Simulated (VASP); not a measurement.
# ZrVSi (P4/nmm) in VASP: single point with PBEsol

Aim: the single point of ZrVSi with PBEsol.

All numbers are computed with VASP 6.6.1; they aren't measurements. Logs are shortened: lines on timing, memory, paths and dates and some standing lists are left out, and cuts for length are marked.

### 1 The cell of the first run

Symmetry: P4/nmm, No. 129, tetragonal system. Conventional cell: a = 3.753 Å, b = 3.753 Å, c = 7.324 Å, α = 90.00°, β = 90.00°, γ = 90.00°. Within 3.5 Å of V (site symmetry -4m2) lie 4 Si at 2.65 Å and 4 V at 2.65 Å and 4 Zr at 3.24 Å. Zr (site symmetry 4mm) has 5 Si at 2.76 to 2.82 Å and 4 V at 3.24 Å and 4 Zr at 3.35 Å within 3.6 Å. Si (site symmetry 4mm) has 4 V at 2.65 Å and 5 Zr at 2.76 to 2.82 Å within 3.5 Å.

### 2 Single point, PBEsol

File POSCAR:

```
ZrVSi
1.0
    3.7525980000      0.0000000000      0.0000000000
    0.0000000000      3.7525980000      0.0000000000
    0.0000000000      0.0000000000      7.3244220000
V Zr Si
2 2 2
Direct
    0.0000000000      0.0000000000      0.0000000000
    0.5000000000      0.5000000000      0.0000000000
    0.5000000000      0.0000000000      0.6400000000
    0.0000000000      0.5000000000      0.3600000000
    0.5000000000      0.0000000000      0.2550000000
    0.0000000000      0.5000000000      0.7450000000
```

File INCAR.step1:

```
SYSTEM = ZrVSi
PREC = Accurate
ENCUT = 520
EDIFF = 1E-6
ISMEAR = -1
SIGMA = 0.1
LREAL = .False.
LASPH = .True.
NELM = 60
ALGO = Normal
ISIF = 2
LWAVE = .False.
LCHARG = .True.
LMAXMIX = 4
GGA = PS
NBANDS = 38
```

File KPOINTS.step1:

```
regular mesh
0
Gamma
  9 9 5
  0 0 0
```

File INCAR.step2:

```
SYSTEM = ZrVSi
PREC = Accurate
ENCUT = 520
EDIFF = 1E-6
ISMEAR = -5
SIGMA = 0.1
LREAL = .False.
LASPH = .True.
NELM = 60
ALGO = Normal
ISIF = 2
LWAVE = .False.
LCHARG = .False.
LMAXMIX = 4
GGA = PS
LORBIT = 11
NBANDS = 38
NEDOS = 2001
ICHARG = 11
```

File KPOINTS.step2:

```
regular mesh
0
Gamma
  14 14 8
  0 0 0
```

Potentials or basis: VASP PAW PBE potentials, release 64 (V_sv, Zr_sv, Si).

Started as:

```bash
cat potpaw_PBE.64/V_sv/POTCAR potpaw_PBE.64/Zr_sv/POTCAR potpaw_PBE.64/Si/POTCAR > POTCAR
cp INCAR.step1 INCAR
cp KPOINTS.step1 KPOINTS
mpirun -np 1 vasp_std > vasp.out
cp INCAR.step2 INCAR
cp KPOINTS.step2 KPOINTS
mpirun -np 1 vasp_std > vasp.out
```

OUTCAR:

```text
SYSTEM = ZrVSi
   PREC = Accurate
   ENCUT = 520
   EDIFF = 1E-6
   ISMEAR = -5
   LREAL = .False.
   LASPH = .True.
   NELM = 60
   ISIF = 2
   GGA = PS
   LORBIT = 11
   ICHARG = 11

 ion  position               nearest neighbor table
   1  0.000  0.000  0.000-   5 2.65   6 2.65   6 2.65   5 2.65   2 2.65   2 2.65   2 2.65   2 2.65
                             3 3.24   3 3.24   4 3.24   4 3.24
   2  0.500  0.500  0.000-   5 2.65   6 2.65   5 2.65   6 2.65   1 2.65   1 2.65   1 2.65   1 2.65
                             3 3.24   4 3.24   3 3.24   4 3.24
   3  0.500  0.000  0.640-   6 2.76   6 2.76   6 2.76   6 2.76   5 2.82   1 3.24   1 3.24   2 3.24
                             2 3.24   4 3.35   4 3.35   4 3.35   4 3.35
   4  0.000  0.500  0.360-   5 2.76   5 2.76   5 2.76   5 2.76   6 2.82   1 3.24   2 3.24   2 3.24
                             1 3.24   3 3.35   3 3.35   3 3.35   3 3.35
   5  0.500  0.000  0.255-   1 2.65   2 2.65   2 2.65   1 2.65   4 2.76   4 2.76   4 2.76   4 2.76
                             3 2.82
   6  0.000  0.500  0.745-   1 2.65   2 2.65   1 2.65   2 2.65   3 2.76   3 2.76   3 2.76   3 2.76
                             4 2.82

  LATTYP: Found a simple tetragonal cell.
 ALAT       =     3.7525980000
 C/A-ratio  =     1.9518269743

  Lattice vectors:

 A1 = (   3.7525980000,   0.0000000000,   0.0000000000)
 A2 = (   0.0000000000,   3.7525980000,   0.0000000000)
 A3 = (   0.0000000000,   0.0000000000,   7.3244220000)

Analysis of symmetry for initial positions (statically):
=====================================================================
 Subroutine PRICEL returns:
 Original cell was already a primitive cell.

 Routine SETGRP: Setting up the symmetry group for a
 simple tetragonal supercell.

 Subroutine GETGRP returns: Found 16 space group operations
 (whereof  8 operations were pure point group operations)
 out of a pool of 16 trial point group operations.

The static configuration has the point symmetry D_2d.
 The point group associated with its full space group is D_4h.

Analysis of symmetry for dynamics (positions and initial velocities):
=====================================================================
 Subroutine PRICEL returns:
 Original cell was already a primitive cell.

 Routine SETGRP: Setting up the symmetry group for a
 simple tetragonal supercell.

 Subroutine GETGRP returns: Found 16 space group operations
 (whereof  8 operations were pure point group operations)
 out of a pool of 16 trial point group operations.

The dynamic configuration has the point symmetry D_2d.
 The point group associated with its full space group is D_4h.

 Subroutine INISYM returns: Found 16 space group operations
 (whereof  8 operations are pure point group operations),
 and found     1 'primitive' translations

----------------------------------------------------------------------------------------

                                     Primitive cell

  volume of cell :     103.1425

  direct lattice vectors                    reciprocal lattice vectors
     3.752598000  0.000000000  0.000000000     0.266482048  0.000000000  0.000000000
     0.000000000  3.752598000  0.000000000     0.000000000  0.266482048  0.000000000
     0.000000000  0.000000000  7.324422000     0.000000000  0.000000000  0.136529545

  length of vectors
     3.752598000  3.752598000  7.324422000     0.266482048  0.266482048  0.136529545

  position of ions in fractional coordinates (direct lattice)
     0.000000000  0.000000000  0.000000000
     0.500000000  0.500000000  0.000000000
     0.500000000  0.000000000  0.640000000
     0.000000000  0.500000000  0.360000000
     0.500000000  0.000000000  0.255000000
     0.000000000  0.500000000  0.745000000

  ion indices of the primitive-cell ions
   primitive index   ion index
                 1           1
                 2           2
                 3           3
                 4           4
                 5           5
                 6           6

----------------------------------------------------------------------------------------

 KPOINTS: regular mesh

Automatic generation of k-mesh.
 Grid dimensions read from file:
 generate k-points for:   14   14    8

 Generating k-lattice:

  Cartesian coordinates                     Fractional coordinates (reciprocal lattice)
     0.019034432  0.000000000  0.000000000     0.071428571  0.000000000  0.000000000
     0.000000000  0.019034432  0.000000000     0.000000000  0.071428571  0.000000000
     0.000000000  0.000000000  0.017066193     0.000000000  0.000000000  0.125000000

  Length of vectors
     0.019034432  0.019034432  0.017066193

  Shift w.r.t. Gamma in fractional coordinates (k-lattice)
     0.000000000  0.000000000  0.000000000

 TETIRR: Found   2352 inequivalent tetrahedra from     9408

 Subroutine IBZKPT returns following result:
 ===========================================

 Found    180 irreducible k-points:

 Following reciprocal coordinates:
            Coordinates               Weight
  0.000000  0.000000  0.000000      1.000000
  0.071429  0.000000  0.000000      4.000000
  0.142857  0.000000  0.000000      4.000000
  0.214286  0.000000  0.000000      4.000000
  0.285714  0.000000  0.000000      4.000000
  0.357143  0.000000  0.000000      4.000000
[... 16 lines left out ...]
  0.285714  0.214286  0.000000      8.000000
  0.357143  0.214286  0.000000      8.000000
 [... further k-points ...]
   k-points           NKPTS =    180   k-points in BZ     NKDIM =    180   number of bands    NBANDS=     38
   number of dos      NEDOS =   2001   number of ions     NIONS =      6
   total plane-waves  NPLWV =  42336
   dimension x,y,z NGX =    28 NGY =   28 NGZ =   54
   dimension x,y,z NGXF=    56 NGYF=   56 NGZF=  108
   ions per type =               2   2   2
   NGX,Y,Z   is equivalent  to a cutoff of  12.40, 12.40, 12.26 a.u.
   NGXF,Y,Z  is equivalent  to a cutoff of  24.81, 24.81, 24.51 a.u.
 SYSTEM =  ZrVSi
   PREC   = accura    normal or accurate (medium, high low for compatibility)
   ISTART =      0    job   : 0-new  1-cont  2-samecut
   ICHARG =     11    charge: 1-file 2-atom 10-const
   ISPIN  =      1    spin polarized calculation?
   LNONCOLLINEAR =      F non collinear calculations
   LSORBIT =      F    spin-orbit coupling
   LASPH  =      T    aspherical Exc in radial PAW
   ENCUT  =  520.0 eV  38.22 Ry    6.18 a.u.   6.98  6.98 13.62*2*pi/ulx,y,z
   NELM   =     60;   NELMIN=  2; NELMDL=  0     # of ELM steps
   EDIFF  = 0.1E-05   stopping-criterion for ELM
   LREAL  =      F    real-space projection
   EDIFFG = 0.1E-04   stopping-criterion for IOM
   NSW    =      0    number of steps for IOM
   IBRION =     -1    ionic relax: 0-MD 1-quasi-New 2-CG
   NFREE  =      0    steps in history (QN), initial steepest desc. (CG)
   ISIF   =      2    stress and relaxation
   ISYM   =      2    0-nonsym 1-usesym 2-fastsym
   POTIM  = 0.5000    time-step for ionic-motion
   TEBEG  =    0.0;   TEEND  =   0.0 temperature during run
   PSTRESS=    0.0 pullay stress
   NELECT =      58.0000    total number of electrons
   NUPDOWN=      -1.0000    fix difference up-down
   EMIN   =  10.00;   EMAX   =-10.00  energy-range for DOS
   EFERMI =   0.00;   METHOD = LEGACY
   ISMEAR =    -5;   SIGMA  =   0.10  broadening in eV -4-tet -1-fermi 0-gaus
   EFERMI_NEDOS =   21; number of points for ismear=-14 and -15
   IALGO  =     38    algorithm
   IMIX   =      4    mixing-type and parameters
     AMIX     =   0.40;   BMIX     =  1.00
     AMIX_MAG =   1.60;   BMIX_MAG =  1.00
  volume/ion in A,a.u.               =      17.19       116.01
  Fermi-wavevector in a.u.,A,eV,Ry     =   1.351258  2.553508 24.842861  1.825899
  Thomas-Fermi vector in A             =   2.478695
   LORBIT       =     11    0 simple, 1 ext, 2 COOP (PROOUT), +10 PAW based schemes
   GGA     = PS    functional components
   LHFCALC =     F    Hartree Fock is set to
   AEXX    =    0.0000 exact exchange contribution
   IVDW    =     0    specifies the selected vdW correction
   LEPSILON=     F    determine dielectric tensor
   LRPA    =     F    only Hartree local field effects (RPA)
 non-spin polarized calculation
 Fermi weights with tetrahedron method with Bloechl corrections
  energy-cutoff  :      520.00
  volume of cell :      103.14
 maximum number of plane-waves:      2806
 NGX is ok and might be reduce to    28

 number of electron      57.9999972 magnetization

 Free energy of the ion-electron system (eV)
  ---------------------------------------------------
  ext. energy  EPLUGINS =         0.00000000
  ---------------------------------------------------
  free energy    TOTEN  =       -53.43031695 eV

  energy without entropy =      -53.43031695  energy(sigma->0) =      -53.43031695

 E-fermi :   8.9063     XC(G=0): -11.6659

 val. band max:        8.9491720361   @ k =   0.2857   0.0000   0.1250
 cond. band min:       8.8712940343   @ k =   0.5000   0.1429   0.3750
 fundamental gap:     -0.0778780018
 Fermi energy:         8.9063319540

 k-point     1 :       0.0000    0.0000    0.0000
  band No.  band energies     occupation
      1     -54.9140      2.00000
      2     -54.7825      2.00000
      3     -39.4836      2.00000
      4     -39.4284      2.00000
      5     -29.0026      2.00000
      6     -29.0026      2.00000
[... 30 lines left out ...]
     37      11.3127      0.00000
     38      11.3276      0.00000

 k-point     2 :       0.0714    0.0000    0.0000
  band No.  band energies     occupation
      1     -54.9124      2.00000
      2     -54.7842      2.00000
      3     -39.4826      2.00000
      4     -39.4287      2.00000
      5     -28.9979      2.00000
      6     -28.9972      2.00000
[... 30 lines left out ...]
     37      11.2891      0.00000
     38      11.4199      0.00000
[... 859 lines left out ...]
     37      11.6072      0.00000
     38      11.9087      0.00000

 k-point    24 :       0.3571    0.2143    0.0000
  band No.  band energies     occupation
      1     -54.8700      2.00000
      2     -54.8254      2.00000
      3     -39.4571      2.00000
      4     -39.4383      2.00000
      5     -29.0216      2.00000
      6     -28.8751      2.00000
[... 30 lines left out ...]
     37      11.6539      0.00000
     38      11.8601      0.00000

 [... further k-points ...]
[... 5 lines left out ...]
  --------------------------------------------------------------------------------------
  -------------------------------------------------------------------------------------
  Total       -7.2258131     -7.2258131     -6.5783275      0.0000000      0.0000000      0.0000000
  in kB     -112.2431535   -112.2431535   -102.1853486      0.0000000      0.0000000      0.0000000
  external PRESSURE =    -108.8905518 kB  Pullay stress =       0.0000000 kB

 VOLUME and BASIS-vectors are now :
 -----------------------------------------------------------------------------
  energy-cutoff  :      520.00
  volume of cell :      103.14
      direct lattice vectors                 reciprocal lattice vectors
     3.752598000  0.000000000  0.000000000     0.266482048  0.000000000  0.000000000
     0.000000000  3.752598000  0.000000000     0.000000000  0.266482048  0.000000000
     0.000000000  0.000000000  7.324422000     0.000000000  0.000000000  0.136529545

 POSITION                                       TOTAL-FORCE (eV/Angst)
 -----------------------------------------------------------------------------------
      0.00000      0.00000      0.00000        -0.000000     -0.000000      0.000000
      1.87630      1.87630      0.00000         0.000000      0.000000      0.000000
      1.87630      0.00000      4.68763        -0.000000     -0.000000      0.306153
      0.00000      1.87630      2.63679         0.000000      0.000000     -0.306153
      1.87630      0.00000      1.86773        -0.000000      0.000000     -0.852390
      0.00000      1.87630      5.45669        -0.000000      0.000000      0.852390
 -----------------------------------------------------------------------------------
    total drift:                               -0.000000      0.000000      0.000000

  FREE ENERGIE OF THE ION-ELECTRON SYSTEM (eV)
  ---------------------------------------------------
  free  energy   TOTEN  =       -53.4303169502 eV

  energy  without entropy=      -53.4303169502  energy(sigma->0) =      -53.43031695

 total charge

# of ion       s       p       d       tot
------------------------------------------
    1        2.273   6.191   3.032  11.496
    2        2.273   6.191   3.032  11.496
    3        2.167   5.988   1.607   9.763
    4        2.167   5.988   1.607   9.763
    5        0.755   0.946   0.000   1.700
    6        0.755   0.946   0.000   1.700
--------------------------------------------------
tot         10.390  26.250   9.278  45.918
```

It took 8.2 min on 1 thread of Intel Xeon Platinum 8259CL at 2.50GHz (Skylake/Cascade Lake), shared host; peak memory 0.64 GiB.

What came out:

```
Valence electrons inside the program's atomic spheres : V 11.50; Zr 9.76; Si 1.70
```

Levels at points of the mesh, in eV from the Fermi level:
```
           k point  band 25  band 26  band 27  band 28  band 29  band 30  band 31  band 32  band 33  band 34
(0.00, 0.00, 0.00)    -1.48    -0.88     0.01     0.05     0.05     0.98     0.98     1.36     1.50     2.08
(0.50, 0.00, 0.00)    -1.18    -1.18    -0.54    -0.54    -0.08    -0.08     0.73     0.73     1.07     1.07
(0.50, 0.50, 0.00)    -0.96    -0.96    -0.74    -0.74    -0.63    -0.63     1.09     1.09     1.82     1.82
(0.00, 0.00, 0.50)    -1.26    -0.88    -0.87    -0.33    -0.33     1.27     1.38     1.38     1.49     1.49
(0.50, 0.00, 0.50)    -1.24    -1.24    -0.10    -0.10     0.17     0.17     0.39     0.39     1.08     1.08
(0.50, 0.50, 0.50)    -1.28    -1.28    -0.88    -0.88    -0.75    -0.75     1.12     1.12     1.82     1.82
```

Caveat: the PAW data sets were made with another functional, which shifts forces and pressure a little.
